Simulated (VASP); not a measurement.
# ZnFe (Cmmm) in VASP: notebook

Runs on ZnFe. Level: PBEsol. Tasks: single point.

Program: VASP 6.6.1. These are calculated values, not measurements. Logs are shortened: lines on timing, memory, paths and dates and some standing lists are left out, and cuts for length are marked.

## (1) The cell of the first run

Symmetry: Cmmm, No. 65, orthorhombic system. Conventional cell: a = 3.576 Å, b = 3.612 Å, c = 3.870 Å, α = 90.00°, β = 90.00°, γ = 90.00°. Zn (site symmetry mmm) has 4 Zn at 2.54 Å and 8 Fe at 2.63 to 2.65 Å within 3.4 Å. Within 3.4 Å of Fe (site symmetry mmm) lie 4 Fe at 2.54 Å and 8 Zn at 2.63 to 2.65 Å.

## (2) Single point, PBEsol, collinear spin, ferromagnetic start

The input, INCAR:

```
PREC = Accurate ; ENCUT = 520
EDIFF = 1E-7 ; ISMEAR = -1
SIGMA = 0.1 ; LREAL = F
LASPH = T ; NELM = 150
ALGO = Normal ; ISIF = 2
LWAVE = F ; LCHARG = T
ISPIN = 2 ; MAGMOM = 0 2.4
LORBIT = 11 ; LMAXMIX = 4
GGA = PS ; LELF = T
LVHAR = T ; NBANDS = 21
```

The input, KPOINTS:

```
Automatic mesh
0
Gamma
  14 14 9
```

The input, POSCAR:

```
ZnFe
1.0
    2.5416021500      0.0127080108      0.0000000000
    0.0127080108      2.5416021500      0.0000000000
    0.0000000000      0.0000000000      3.8701513400
Zn Fe
1 1
Direct
    0.5000000000      0.5000000000      0.5000000000
    0.0000000000      0.0000000000      0.0000000000
```

Potentials or basis: VASP PAW PBE potentials, release 64 (Zn, Fe).

The run is started by

```bash
cat potpaw_PBE.64/Zn/POTCAR potpaw_PBE.64/Fe/POTCAR > POTCAR
mpirun -np 1 vasp_std > vasp.out
```

OUTCAR:

```text
PREC = Accurate
   ENCUT = 520
   EDIFF = 1E-7
   ISMEAR = -1
   LREAL = F
   LASPH = T
   NELM = 150
   ISIF = 2
   ISPIN = 2
   LORBIT = 11
   GGA = PS

 ion  position               nearest neighbor table
   1  0.500  0.500  0.500-   2 2.63   2 2.63   2 2.63   2 2.63   2 2.65   2 2.65   2 2.65   2 2.65

   2  0.000  0.000  0.000-   1 2.63   1 2.63   1 2.63   1 2.63   1 2.65   1 2.65   1 2.65   1 2.65

  LATTYP: Found a base centered orthorhombic cell.
 ALAT       =     3.5763963895
 B/A-ratio  =     1.0100502513
 C/A-ratio  =     1.0821371343

  Lattice vectors:

 A1 = (  -0.0127080108,  -2.5416021500,   0.0000000000)
 A2 = (   2.5416021500,   0.0127080108,   0.0000000000)
 A3 = (   0.0000000000,   0.0000000000,   3.8701513400)

Analysis of symmetry for initial positions (statically):
=====================================================================
 Subroutine PRICEL returns:
 Original cell was already a primitive cell.

 Routine SETGRP: Setting up the symmetry group for a
 base centered orthorhombic supercell.

 Subroutine GETGRP returns: Found  8 space group operations
 (whereof  8 operations were pure point group operations)
 out of a pool of  8 trial point group operations.

The static configuration has the point symmetry D_2h.

Analysis of symmetry for dynamics (positions and initial velocities):
=====================================================================
 Subroutine PRICEL returns:
 Original cell was already a primitive cell.

 Routine SETGRP: Setting up the symmetry group for a
 base centered orthorhombic supercell.

 Subroutine GETGRP returns: Found  8 space group operations
 (whereof  8 operations were pure point group operations)
 out of a pool of  8 trial point group operations.

The dynamic configuration has the point symmetry D_2h.

Analysis of structural, dynamic, and magnetic symmetry:
=====================================================================
 Subroutine PRICEL returns:
 Original cell was already a primitive cell.

 Routine SETGRP: Setting up the symmetry group for a
 base centered orthorhombic supercell.

 Subroutine GETGRP returns: Found  8 space group operations
 (whereof  8 operations were pure point group operations)
 out of a pool of  8 trial point group operations.

The overall configuration has the point symmetry D_2h.

 Subroutine INISYM returns: Found  8 space group operations
 (whereof  8 operations are pure point group operations),
 and found     1 'primitive' translations

----------------------------------------------------------------------------------------

                                     Primitive cell

  volume of cell :      24.9996

  direct lattice vectors                    reciprocal lattice vectors
     2.541602150  0.012708011  0.000000000     0.393462447 -0.001967312  0.000000000
     0.012708011  2.541602150  0.000000000    -0.001967312  0.393462447  0.000000000
     0.000000000  0.000000000  3.870151340     0.000000000  0.000000000  0.258387828

  length of vectors
     2.541633920  2.541633920  3.870151340     0.393467365  0.393467365  0.258387828

  position of ions in fractional coordinates (direct lattice)
     0.500000000  0.500000000  0.500000000
     0.000000000  0.000000000  0.000000000

  ion indices of the primitive-cell ions
   primitive index   ion index
                 1           1
                 2           2

----------------------------------------------------------------------------------------

 KPOINTS: Automatic mesh

Automatic generation of k-mesh.
 Grid dimensions read from file:
 generate k-points for:   14   14    9

 Generating k-lattice:

  Cartesian coordinates                     Fractional coordinates (reciprocal lattice)
     0.028104460 -0.000140522  0.000000000     0.071428571 -0.000000000  0.000000000
    -0.000140522  0.028104460  0.000000000    -0.000000000  0.071428571  0.000000000
     0.000000000  0.000000000  0.028709759     0.000000000  0.000000000  0.111111111

  Length of vectors
     0.028104812  0.028104812  0.028709759

  Shift w.r.t. Gamma in fractional coordinates (k-lattice)
     0.000000000  0.000000000  0.000000000

 Subroutine IBZKPT returns following result:
 ===========================================

 Found    285 irreducible k-points:

 Following reciprocal coordinates:
            Coordinates               Weight
  0.000000  0.000000  0.000000      1.000000
  0.071429  0.000000  0.000000      4.000000
  0.142857 -0.000000  0.000000      4.000000
  0.214286 -0.000000  0.000000      4.000000
  0.285714 -0.000000  0.000000      4.000000
  0.357143  0.000000  0.000000      4.000000
[... 16 lines left out ...]
  0.214286  0.142857  0.000000      4.000000
  0.285714  0.142857  0.000000      4.000000
 [... further k-points ...]
   k-points           NKPTS =    285   k-points in BZ     NKDIM =    285   number of bands    NBANDS=     21
   number of dos      NEDOS =    301   number of ions     NIONS =      2
   total plane-waves  NPLWV =  12000
   dimension x,y,z NGX =    20 NGY =   20 NGZ =   30
   dimension x,y,z NGXF=    40 NGYF=   40 NGZF=   60
   ions per type =               1   1
   NGX,Y,Z   is equivalent  to a cutoff of  13.08, 13.08, 12.89 a.u.
   NGXF,Y,Z  is equivalent  to a cutoff of  26.16, 26.16, 25.77 a.u.
 SYSTEM =  unknown system
   PREC   = accura    normal or accurate (medium, high low for compatibility)
   ISTART =      0    job   : 0-new  1-cont  2-samecut
   ICHARG =      2    charge: 1-file 2-atom 10-const
   ISPIN  =      2    spin polarized calculation?
   LNONCOLLINEAR =      F non collinear calculations
   LSORBIT =      F    spin-orbit coupling
   LASPH  =      T    aspherical Exc in radial PAW
   ENCUT  =  520.0 eV  38.22 Ry    6.18 a.u.   4.73  4.73  7.20*2*pi/ulx,y,z
   NELM   =    150;   NELMIN=  2; NELMDL= -5     # of ELM steps
   EDIFF  = 0.1E-06   stopping-criterion for ELM
   LREAL  =      F    real-space projection
   EDIFFG = 0.1E-05   stopping-criterion for IOM
   NSW    =      0    number of steps for IOM
   IBRION =     -1    ionic relax: 0-MD 1-quasi-New 2-CG
   NFREE  =      0    steps in history (QN), initial steepest desc. (CG)
   ISIF   =      2    stress and relaxation
   ISYM   =      2    0-nonsym 1-usesym 2-fastsym
   POTIM  = 0.5000    time-step for ionic-motion
   TEBEG  =    0.0;   TEEND  =   0.0 temperature during run
   PSTRESS=    0.0 pullay stress
   NELECT =      20.0000    total number of electrons
   NUPDOWN=      -1.0000    fix difference up-down
   EMIN   =  10.00;   EMAX   =-10.00  energy-range for DOS
   EFERMI =   0.00;   METHOD = LEGACY
   ISMEAR =    -1;   SIGMA  =   0.10  broadening in eV -4-tet -1-fermi 0-gaus
   EFERMI_NEDOS =   21; number of points for ismear=-14 and -15
   IALGO  =     38    algorithm
   IMIX   =      4    mixing-type and parameters
     AMIX     =   0.40;   BMIX     =  1.00
     AMIX_MAG =   1.60;   BMIX_MAG =  1.00
  volume/ion in A,a.u.               =      12.50        84.35
  Fermi-wavevector in a.u.,A,eV,Ry     =   1.519757  2.871924 31.424841  2.309661
  Thomas-Fermi vector in A             =   2.628699
   LORBIT       =     11    0 simple, 1 ext, 2 COOP (PROOUT), +10 PAW based schemes
   GGA     = PS    functional components
   LHFCALC =     F    Hartree Fock is set to
   AEXX    =    0.0000 exact exchange contribution
   IVDW    =     0    specifies the selected vdW correction
   LEPSILON=     F    determine dielectric tensor
   LRPA    =     F    only Hartree local field effects (RPA)
 spin polarized calculation
  energy-cutoff  :      520.00
  volume of cell :       25.00
 maximum number of plane-waves:       686
   NGX =  9   NGY =  9   NGZ = 15

 number of electron      19.9999986 magnetization       2.3239172

 Free energy of the ion-electron system (eV)
  ---------------------------------------------------
  ext. energy  EPLUGINS =         0.00000000
  ---------------------------------------------------
  free energy    TOTEN  =       -10.52147596 eV

  energy without entropy =      -10.48830193  energy(sigma->0) =      -10.50488895

 E-fermi :   4.4739     XC(G=0): -12.7492

 val. band max:        4.4714261826   @ k =  -0.4286   0.2857   0.0000
 cond. band min:       4.4760687587   @ k =   0.4286   0.4286   0.1111
 fundamental gap:      0.0046425761
 Fermi energy:         4.4738833475

 spin component 1

 k-point     1 :       0.0000    0.0000    0.0000
  band No.  band energies     occupation
      1      -5.6366      1.00000
      2      -3.5687      1.00000
      3      -3.3616      1.00000
      4      -2.4628      1.00000
      5      -2.4485      1.00000
      6      -2.1981      1.00000
[... 13 lines left out ...]
     20      28.3171      0.00000
     21      28.3799      0.00000
[... 529 lines left out ...]
 k-point    24 :       0.2857    0.1429    0.0000
  band No.  band energies     occupation
      1      -3.5455      1.00000
      2      -3.0431      1.00000
      3      -2.9069      1.00000
      4      -2.8669      1.00000
      5      -2.5609      1.00000
      6      -2.3091      1.00000
[... 13 lines left out ...]
     20      27.3505      0.00000
     21      28.4958      0.00000

 [... further k-points ...]

 spin component 2

 k-point     1 :       0.0000    0.0000    0.0000
  band No.  band energies     occupation
      1      -5.5732      1.00000
      2      -3.5835      1.00000
      3      -3.3337      1.00000
      4      -2.4311      1.00000
      5      -2.4190      1.00000
      6      -2.1864      1.00000
[... 13 lines left out ...]
     20      28.7071      0.00000
     21      28.7934      0.00000
[... 529 lines left out ...]
 k-point    24 :       0.2857    0.1429    0.0000
  band No.  band energies     occupation
      1      -3.5034      1.00000
      2      -3.0231      1.00000
      3      -2.8846      1.00000
      4      -2.8616      1.00000
      5      -2.5297      1.00000
      6      -2.2869      1.00000
[... 13 lines left out ...]
     20      27.6059      0.00000
     21      28.8216      0.00000

 [... further k-points ...]

------------------------ aborting loop because EDIFF is reached ----------------------------------------

  FORCE on cell =-STRESS in cart. coord.  units (eV):
  Direction    XX          YY          ZZ          XY          YZ          ZX
  --------------------------------------------------------------------------------------
  -------------------------------------------------------------------------------------
  Total       -0.6896563     -0.6896563     -0.9280252     -0.0148469      0.0000000      0.0000000
  in kB      -44.1988585    -44.1988585    -59.4755038     -0.9515103      0.0000000      0.0000000
  external PRESSURE =     -49.2910736 kB  Pullay stress =       0.0000000 kB

 VOLUME and BASIS-vectors are now :
 -----------------------------------------------------------------------------
  energy-cutoff  :      520.00
  volume of cell :       25.00
      direct lattice vectors                 reciprocal lattice vectors
     2.541602150  0.012708011  0.000000000     0.393462447 -0.001967312  0.000000000
     0.012708011  2.541602150  0.000000000    -0.001967312  0.393462447  0.000000000
     0.000000000  0.000000000  3.870151340     0.000000000  0.000000000  0.258387828

 POSITION                                       TOTAL-FORCE (eV/Angst)
 -----------------------------------------------------------------------------------
      1.27716      1.27716      1.93508        -0.000000      0.000000      0.000000
      0.00000      0.00000      0.00000         0.000000      0.000000      0.000000
 -----------------------------------------------------------------------------------
    total drift:                               -0.000000      0.000000      0.000000

  FREE ENERGIE OF THE ION-ELECTRON SYSTEM (eV)
  ---------------------------------------------------
  free  energy   TOTEN  =       -10.5214759613 eV

  energy  without entropy=      -10.4883019348  energy(sigma->0) =      -10.50488895

 total charge

# of ion       s       p       d       tot
------------------------------------------
    1        0.626   0.596   9.730  10.952
    2        0.419   0.448   6.237   7.104
--------------------------------------------------
tot          1.045   1.044  15.966  18.056

 magnetization (x)

# of ion       s       p       d       tot
------------------------------------------
    1       -0.019  -0.060   0.018  -0.062
    2        0.013   0.003   2.373   2.389
--------------------------------------------------
tot         -0.006  -0.057   2.391   2.327
```

Run time: 2.6 min. Hardware: 1 thread of AMD EPYC 9R14 (Zen 4), shared host; peak memory 0.3 GiB.

What came out:

| Property | Result |
| --- | --- |
| Free energy | -10.5215 eV |
| Pressure | -4.9 GPa |
| Net moment | 2.32 μB per cell |
| Site moments | Zn -0.06; Fe +2.39 μB |
| Valence electrons inside the program's atomic spheres | Zn 10.95; Fe 7.10 |

Stress tensor (GPa, compression positive):
```
-4.42 -0.10  0.00
-0.10 -4.42  0.00
 0.00  0.00 -5.95
```

Caveat: the cell stands under tension; the PAW data sets were made with another functional, which shifts forces and pressure a little.

## (3) Single point, PBEsol, collinear spin, ferromagnetic start

The input, INCAR:

```
SYSTEM = ZnFe
ALGO     = Normal         ! electronic algorithm
EDIFF    = 1E-7           ! SCF threshold, eV
ENCUT    = 520            ! plane-wave cutoff, eV
GGA      = PS             ! functional
ISIF     = 2              ! what is computed and relaxed
ISMEAR   = -1             ! smearing method
ISPIN    = 2              ! spin polarisation
LASPH    = .True.         ! aspherical terms in the spheres
LCHARG   = .True.         ! write CHGCAR
LELF     = .True.         ! ELF
LMAXMIX  = 4              ! l up to which the mixer works
LORBIT   = 11             ! projections on sites
LREAL    = .False.        ! projectors in reciprocal space
LVHAR    = .True.       
LWAVE    = .False.        ! write WAVECAR
MAGMOM   = 0 2.4          ! initial moments
NBANDS   = 21             ! bands
NELM     = 150            ! most SCF steps
PREC     = Accurate       ! precision mode
SIGMA    = 0.1            ! smearing width, eV
```

The input, KPOINTS:

```
k-points
0
Gamma
  14 14 9
  0 0 0
```

The input, POSCAR:

```
ZnFe
1.0
    2.5416021500      0.0254160215      0.0000000000
    0.0254160215      2.5416021500      0.0000000000
    0.0000000000      0.0000000000      3.8701513400
Zn Fe
1 1
Direct
    0.5000000000      0.5000000000      0.5000000000
    0.0000000000      0.0000000000      0.0000000000
```

Potentials or basis: VASP PAW PBE potentials, release 64 (Zn, Fe).

The run is started by

```bash
cat potpaw_PBE.64/Zn/POTCAR potpaw_PBE.64/Fe/POTCAR > POTCAR
mpirun -np 1 vasp_std > vasp.out
```

It took 2.8 min on 1 thread of AMD EPYC 9R14 (Zen 4), shared host; peak memory 0.29 GiB.

Results (log left out):

```yaml
Free_energy: -10.5213 eV
Pressure: -4.9 GPa
Net_moment: 2.32 μB per cell
Site_moments: Zn -0.06; Fe +2.39 μB
Valence_electrons_inside_the_program's_atomic_spheres: Zn 10.95; Fe 7.10
```

Stress tensor (GPa, compression positive):
```
-4.43 -0.20  0.00
-0.20 -4.43  0.00
 0.00  0.00 -5.92
```

Levels at points of the mesh, in eV from the Fermi level:
Spin up:
```csv
k point,band 9,band 10,band 11,band 12,band 13,band 14
"(0.00, 0.00, 0.00)",-1.44,-1.43,-1.10,-0.42,5.03,12.63
"(0.50, 0.00, 0.00)",-3.02,-2.01,-1.40,0.80,7.73,7.88
"(0.50, 0.50, 0.00)",-1.64,0.05,0.72,1.16,5.83,7.12
```
Spin down:
```csv
k point,band 7,band 8,band 9,band 10,band 11,band 12
"(0.00, 0.00, 0.00)",-1.85,-1.73,-0.30,1.01,1.05,1.87
"(0.50, 0.00, 0.00)",-3.12,-1.95,-1.28,0.75,1.12,2.67
"(0.50, 0.50, 0.00)",-0.28,-0.24,0.29,0.77,1.20,2.09
```

Caveat: the cell stands under tension; the PAW data sets were made with another functional, which shifts forces and pressure a little.
